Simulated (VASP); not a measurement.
# SnPt (P6_3/mmc) in VASP: notebook

SnPt is run at these levels: PBEsol; tasks: single point, relaxation of cell and atoms.

Everything below comes from runs of VASP 6.6.1. Logs are shortened: lines on timing, memory, paths and dates and some standing lists are left out, and cuts for length are marked.

## Step 1: The cell of the first run

Symmetry: P6_3/mmc, No. 194, hexagonal system. Conventional cell: a = 4.114 Å, b = 4.114 Å, c = 5.453 Å, α = 90.00°, β = 90.00°, γ = 120.00°. Within 3.7 Å of Sn (site symmetry -6m2) lie 6 Pt at 2.74 Å and 6 Sn at 3.62 Å. Within 3.6 Å of Pt (site symmetry -3m) lie 2 Pt at 2.73 Å and 6 Sn at 2.74 Å.

## Step 2: Single point, PBEsol

The input, INCAR:

```
SYSTEM = SnPt
PREC = Accurate ; ENCUT = 520
EDIFF = 1E-6 ; ISMEAR = 0
SIGMA = 0.05 ; LREAL = .False.
LASPH = .True. ; NELM = 80
ALGO = Normal ; ISIF = 2
LWAVE = .False. ; LCHARG = .True.
GGA = PS ; LELF = .True.
LVHAR = .True. ; NBANDS = 32
```

The input, KPOINTS:

```
regular mesh
0
Gamma
  7 7 5
  0 0 0
```

The input, POSCAR:

```
SnPt
1.0
    4.1136984379      0.0000000000      0.0000000000
   -2.0568492189      3.5625673507      0.0000000000
    0.0000000000      0.0000000000      5.4525365152
Sn Pt
2 2
Direct
    0.3333333333      0.6666666667      0.2500000000
    0.6666666667      0.3333333333      0.7500000000
    0.0000000000      0.0000000000      0.0000000000
    0.0000000000      0.0000000000      0.5000000000
```

Potentials or basis: VASP PAW PBE potentials, release 64 (Sn_d, Pt).

Started as:

```sh
$ cat potpaw_PBE.64/Sn_d/POTCAR potpaw_PBE.64/Pt/POTCAR > POTCAR
$ mpirun -np 1 vasp_std > vasp.out
```

OUTCAR:

```text
SYSTEM = SnPt
   PREC = Accurate
   ENCUT = 520
   EDIFF = 1E-6
   ISMEAR = 0
   LREAL = .False.
   LASPH = .True.
   NELM = 80
   ISIF = 2
   GGA = PS

 ion  position               nearest neighbor table
   1  0.333  0.667  0.250-   3 2.74   4 2.74   3 2.74   4 2.74   3 2.74   4 2.74   2 3.62   2 3.62
                             2 3.62   2 3.62   2 3.62   2 3.62
   2  0.667  0.333  0.750-   3 2.74   4 2.74   3 2.74   4 2.74   3 2.74   4 2.74   1 3.62   1 3.62
                             1 3.62   1 3.62   1 3.62   1 3.62
   3  0.000  0.000  0.000-   4 2.73   4 2.73   1 2.74   2 2.74   1 2.74   2 2.74   2 2.74   1 2.74

   4  0.000  0.000  0.500-   3 2.73   3 2.73   1 2.74   2 2.74   1 2.74   2 2.74   2 2.74   1 2.74

  LATTYP: Found a hexagonal cell.
 ALAT       =     4.1136984379
 C/A-ratio  =     1.3254584889

  Lattice vectors:

 A1 = (   4.1136984379,   0.0000000000,   0.0000000000)
 A2 = (  -2.0568492189,   3.5625673507,   0.0000000000)
 A3 = (   0.0000000000,   0.0000000000,   5.4525365152)

Analysis of symmetry for initial positions (statically):
=====================================================================
 Subroutine PRICEL returns:
 Original cell was already a primitive cell.

 Routine SETGRP: Setting up the symmetry group for a
 hexagonal supercell.

 Subroutine GETGRP returns: Found 24 space group operations
 (whereof 12 operations were pure point group operations)
 out of a pool of 24 trial point group operations.

The static configuration has the point symmetry D_3d.
 The point group associated with its full space group is D_6h.

Analysis of symmetry for dynamics (positions and initial velocities):
=====================================================================
 Subroutine PRICEL returns:
 Original cell was already a primitive cell.

 Routine SETGRP: Setting up the symmetry group for a
 hexagonal supercell.

 Subroutine GETGRP returns: Found 24 space group operations
 (whereof 12 operations were pure point group operations)
 out of a pool of 24 trial point group operations.

The dynamic configuration has the point symmetry D_3d.
 The point group associated with its full space group is D_6h.

 Subroutine INISYM returns: Found 24 space group operations
 (whereof 12 operations are pure point group operations),
 and found     1 'primitive' translations

----------------------------------------------------------------------------------------

[... 94 lines left out ...]
   NELM   =     80;   NELMIN=  2; NELMDL= -5     # of ELM steps
   EDIFF  = 0.1E-05   stopping-criterion for ELM
   LREAL  =      F    real-space projection
   EDIFFG = 0.1E-04   stopping-criterion for IOM
   NSW    =      0    number of steps for IOM
   IBRION =     -1    ionic relax: 0-MD 1-quasi-New 2-CG
   NFREE  =      0    steps in history (QN), initial steepest desc. (CG)
   ISIF   =      2    stress and relaxation
   ISYM   =      2    0-nonsym 1-usesym 2-fastsym
   POTIM  = 0.5000    time-step for ionic-motion
   TEBEG  =    0.0;   TEEND  =   0.0 temperature during run
   PSTRESS=    0.0 pullay stress
   NELECT =      48.0000    total number of electrons
   NUPDOWN=      -1.0000    fix difference up-down
   EMIN   =  10.00;   EMAX   =-10.00  energy-range for DOS
   EFERMI =   0.00;   METHOD = LEGACY
   ISMEAR =     0;   SIGMA  =   0.05  broadening in eV -4-tet -1-fermi 0-gaus
   EFERMI_NEDOS =   21; number of points for ismear=-14 and -15
   IALGO  =     38    algorithm
   IMIX   =      4    mixing-type and parameters
     AMIX     =   0.40;   BMIX     =  1.00
     AMIX_MAG =   1.60;   BMIX_MAG =  1.00
  volume/ion in A,a.u.               =      19.98       134.81
  Fermi-wavevector in a.u.,A,eV,Ry     =   1.381308  2.610294 25.960078  1.908012
  Thomas-Fermi vector in A             =   2.506104
   LORBIT       =      0    0 simple, 1 ext, 2 COOP (PROOUT), +10 PAW based schemes
   GGA     = PS    functional components
   LHFCALC =     F    Hartree Fock is set to
   AEXX    =    0.0000 exact exchange contribution
   IVDW    =     0    specifies the selected vdW correction
   LEPSILON=     F    determine dielectric tensor
   LRPA    =     F    only Hartree local field effects (RPA)
 non-spin polarized calculation
 Gauss-broadening in eV      SIGMA  =   0.05
  energy-cutoff  :      520.00
  volume of cell :       79.91
 maximum number of plane-waves:      2211
 NGX is ok and might be reduce to    32
   NGX = 15   NGY = 15   NGZ = 21

 number of electron      47.9999993 magnetization

 Free energy of the ion-electron system (eV)
  ---------------------------------------------------
  ext. energy  EPLUGINS =         0.00000000
  ---------------------------------------------------
  free energy    TOTEN  =       -24.76494538 eV

  energy without entropy =      -24.76277803  energy(sigma->0) =      -24.76386171

 E-fermi :   9.6745     XC(G=0): -11.8466

 val. band max:        9.6293771746   @ k =   0.1429   0.1429   0.0000
 cond. band min:       9.6907746429   @ k =   0.2857  -0.0000   0.4000
 fundamental gap:      0.0613974683
 Fermi energy:         9.6744818829

 k-point     1 :       0.0000    0.0000    0.0000
  band No.  band energies     occupation
      1     -11.7760      2.00000
      2     -11.7760      2.00000
      3     -11.7255      2.00000
      4     -11.7255      2.00000
      5     -11.7177      2.00000
      6     -11.7082      2.00000
[... 829 lines left out ...]
     31      17.8741      0.00000
     32      18.6236      0.00000

------------------------ aborting loop because EDIFF is reached ----------------------------------------

  FORCE on cell =-STRESS in cart. coord.  units (eV):
  Direction    XX          YY          ZZ          XY          YZ          ZX
  --------------------------------------------------------------------------------------
  -------------------------------------------------------------------------------------
  Total       -0.0368103     -0.0368103     -0.0703289     -0.0000000      0.0000000      0.0000000
  in kB       -0.7380506     -0.7380506     -1.4101018     -0.0000000      0.0000000      0.0000000
  external PRESSURE =      -0.9620677 kB  Pullay stress =       0.0000000 kB

 VOLUME and BASIS-vectors are now :
 -----------------------------------------------------------------------------
  energy-cutoff  :      520.00
  volume of cell :       79.91
      direct lattice vectors                 reciprocal lattice vectors
     4.113698438  0.000000000  0.000000000     0.243090254  0.140348224  0.000000000
    -2.056849219  3.562567351  0.000000000     0.000000000  0.280696448  0.000000000
     0.000000000  0.000000000  5.452536515     0.000000000  0.000000000  0.183400881

 POSITION                                       TOTAL-FORCE (eV/Angst)
 -----------------------------------------------------------------------------------
     -0.00000      2.37504      1.36313        -0.000000      0.000000      0.000000
      2.05685      1.18752      4.08940         0.000000     -0.000000      0.000000
      0.00000      0.00000      0.00000         0.000000     -0.000000      0.000000
      0.00000      0.00000      2.72627        -0.000000     -0.000000      0.000000
 -----------------------------------------------------------------------------------
    total drift:                               -0.000000      0.000000      0.000000

  FREE ENERGIE OF THE ION-ELECTRON SYSTEM (eV)
  ---------------------------------------------------
  free  energy   TOTEN  =       -24.7649453846 eV

  energy  without entropy=      -24.7627780336  energy(sigma->0) =      -24.76386171
```

Run time: 31 s. Hardware: 1 thread of Intel Xeon Platinum 8488C (Sapphire Rapids), shared host; peak memory 0.22 GiB.

What came out:

| Property | Result |
| --- | --- |
| Free energy | -24.7649 eV |
| Pressure | -0.1 GPa |
| Band gap on the k mesh | zero (bands 24 and 25 overlap by 3.46 eV) |

Caveat: the PAW data sets were made with another functional, which shifts forces and pressure a little; spin-orbit coupling is left out, which moves the levels of the heavy elements.

## Step 3: Relaxation of cell and atoms, PBEsol

This run uses another cell than the first one, of 19.81 Å³/atom.

The input, INCAR:

```
SYSTEM = SnPt
  ALGO = Normal
  EDIFF = 1E-6
  EDIFFG = -0.03
  ENCUT = 600
  GGA = PS
  IBRION = 2
  ISIF = 3
  ISMEAR = 0
  LASPH = .True.
  LCHARG = .False.
  LREAL = .False.
  LWAVE = .False.
  NELM = 80
  NSW = 80
  PREC = Accurate
  SIGMA = 0.05
```

The input, KPOINTS:

```
k-points
0
Gamma
  7 7 5
  0 0 0
```

The input, POSCAR:

```
SnPt
1.0
    4.1014000000      0.0000000000      0.0000000000
   -2.0507000000      3.5519165900      0.0000000000
    0.0000000000      0.0000000000      5.4405000000
Sn Pt
2 2
Direct
    0.3333333333      0.6666666667      0.2500000000
    0.6666666667      0.3333333333      0.7500000000
    0.0000000000      0.0000000000      0.0000000000
    0.0000000000      0.0000000000      0.5000000000
```

Potentials or basis: VASP PAW PBE potentials, release 64 (Sn_d, Pt).

Started as:

```sh
$ cat potpaw_PBE.64/Sn_d/POTCAR potpaw_PBE.64/Pt/POTCAR > POTCAR
$ mpirun -np 1 vasp_std > vasp.out
```

OUTCAR:

```text
SYSTEM = SnPt
   EDIFF = 1E-6
   EDIFFG = -0.03
   ENCUT = 600
   GGA = PS
   IBRION = 2
   ISIF = 3
   ISMEAR = 0
   LASPH = .True.
   LREAL = .False.
   NELM = 80
   NSW = 80
   PREC = Accurate

 ion  position               nearest neighbor table
   1  0.333  0.667  0.250-   3 2.73   4 2.73   3 2.73   4 2.73   3 2.73   4 2.73   2 3.61   2 3.61
                             2 3.61   2 3.61   2 3.61   2 3.61
   2  0.667  0.333  0.750-   3 2.73   4 2.73   3 2.73   4 2.73   3 2.73   4 2.73   1 3.61   1 3.61
                             1 3.61   1 3.61   1 3.61   1 3.61
   3  0.000  0.000  0.000-   4 2.72   4 2.72   1 2.73   2 2.73   2 2.73   1 2.73   2 2.73   1 2.73

   4  0.000  0.000  0.500-   3 2.72   3 2.72   1 2.73   2 2.73   2 2.73   1 2.73   2 2.73   1 2.73

  LATTYP: Found a hexagonal cell.
 ALAT       =     4.1014000000
 C/A-ratio  =     1.3264982689
[... 195 lines left out ...]
  -------------------------------------------------------------------------------------
  Total        0.6120394      0.6120394      0.6000182      0.0000000     -0.0000000     -0.0000000
  in kB       12.3724654     12.3724654     12.1294550      0.0000000     -0.0000000     -0.0000000
  external PRESSURE =      12.2914619 kB  Pullay stress =       0.0000000 kB
[... 63 lines left out ...]
--------------------------------------- Ionic step        3  -------------------------------------------

 number of electron      48.0000013 magnetization

 Free energy of the ion-electron system (eV)
  ---------------------------------------------------
  ext. energy  EPLUGINS =         0.00000000
  ---------------------------------------------------
  free energy    TOTEN  =       -24.76511749 eV

  energy without entropy =      -24.76295124  energy(sigma->0) =      -24.76403437

 E-fermi :   9.6778     XC(G=0): -11.8472

 val. band max:        9.6343388751   @ k =   0.1429   0.1429   0.0000
 cond. band min:       9.6938043944   @ k =   0.2857   0.0000   0.4000
 fundamental gap:      0.0594655193
 Fermi energy:         9.6777826283

 k-point     1 :       0.0000    0.0000    0.0000
  band No.  band energies     occupation
      1     -11.7724      2.00000
      2     -11.7724      2.00000
      3     -11.7222      2.00000
      4     -11.7222      2.00000
      5     -11.7140      2.00000
      6     -11.7048      2.00000
[... 764 lines left out ...]
  FREE ENERGIE OF THE ION-ELECTRON SYSTEM (eV)
  ---------------------------------------------------
  free  energy   TOTEN  =       -24.7651174891 eV

  energy  without entropy=      -24.7629512412  energy(sigma->0) =      -24.76403437

 reached required accuracy - stopping structural energy minimisation
```

OSZICAR:

```text
N       E                     dE             d eps       ncg     rms          rms(c)
DAV:   1     0.522696153310E+03    0.52270E+03   -0.25490E+04  1384   0.279E+03
[... 23 lines left out ...]
DAV:   1    -0.248683147730E+02   -0.11034E+00   -0.21033E+00  1648   0.178E+01    0.197E+00
DAV:   2    -0.247781193100E+02    0.90195E-01   -0.28600E-01  1468   0.517E+00    0.675E-01
DAV:   3    -0.247677046624E+02    0.10415E-01   -0.21252E-02  1692   0.200E+00    0.297E-01
DAV:   4    -0.247652578462E+02    0.24468E-02   -0.77605E-03  1856   0.114E+00    0.585E-02
DAV:   5    -0.247651434494E+02    0.11440E-03   -0.50362E-04  1588   0.234E-01    0.371E-02
DAV:   6    -0.247651167895E+02    0.26660E-04   -0.68577E-05  1424   0.706E-02    0.106E-02
DAV:   7    -0.247651174891E+02   -0.69962E-06   -0.29221E-06  1344   0.130E-02
   3 F= -.24765117E+02 E0= -.24764034E+02  d E =-.243817E-02
```

It took 84 s on 1 thread of Intel Xeon Platinum 8488C (Sapphire Rapids), shared host; peak memory 0.27 GiB.

What came out:

```
Free energy                           : -24.7651 eV
Relaxed volume                        : 19.97 Å³/atom
Relaxed cell                          : a = 4.113 Å, b = 4.113 Å, c = 5.455 Å, α = 90.00°, β = 90.00°, γ = 120.00°
Space group after relaxing (to 0.1 Å) : P6_3/mmc (No. 194)
Energy gained by relaxing             : 0.6 meV/atom
Ionic steps                           : 3
Pressure after relaxing               : 0.0 GPa
Band gap on the k mesh                : zero (bands 24 and 25 overlap by 3.46 eV)
```

The path:
```tsv
step	energy change (eV)	largest force (eV/Å)	pressure (GPa)	volume (Å³)
1	0.0000	0.0000	1.23	79.26
2	0.0047	0.0000	-2.02	81.01
3	-0.0024	0.0000	-0.02	79.90
```

Final structure:
```
Sn Pt
1.0
     4.11251    0.00000    0.00000
    -2.05625    3.56154    0.00000
     0.00000    0.00000    5.45494
Sn Pt
2 2
Direct
  0.33333 0.66667 0.25000
  0.66667 0.33333 0.75000
  0.00000 0.00000 0.00000
  0.00000 0.00000 0.50000
```

Levels at points of the mesh, in eV from the Fermi level:
```
           k point  band 21  band 22  band 23  band 24  band 25  band 26  band 27  band 28
(0.00, 0.00, 0.00)    -1.93    -1.93     1.22     1.78     1.78     3.79     4.81     5.31
```

Caveat: the PAW data sets were made with another functional, which shifts forces and pressure a little; spin-orbit coupling is left out, which moves the levels of the heavy elements.

The gap in the log of VASP goes by the Fermi energy; the results here count the filled bands.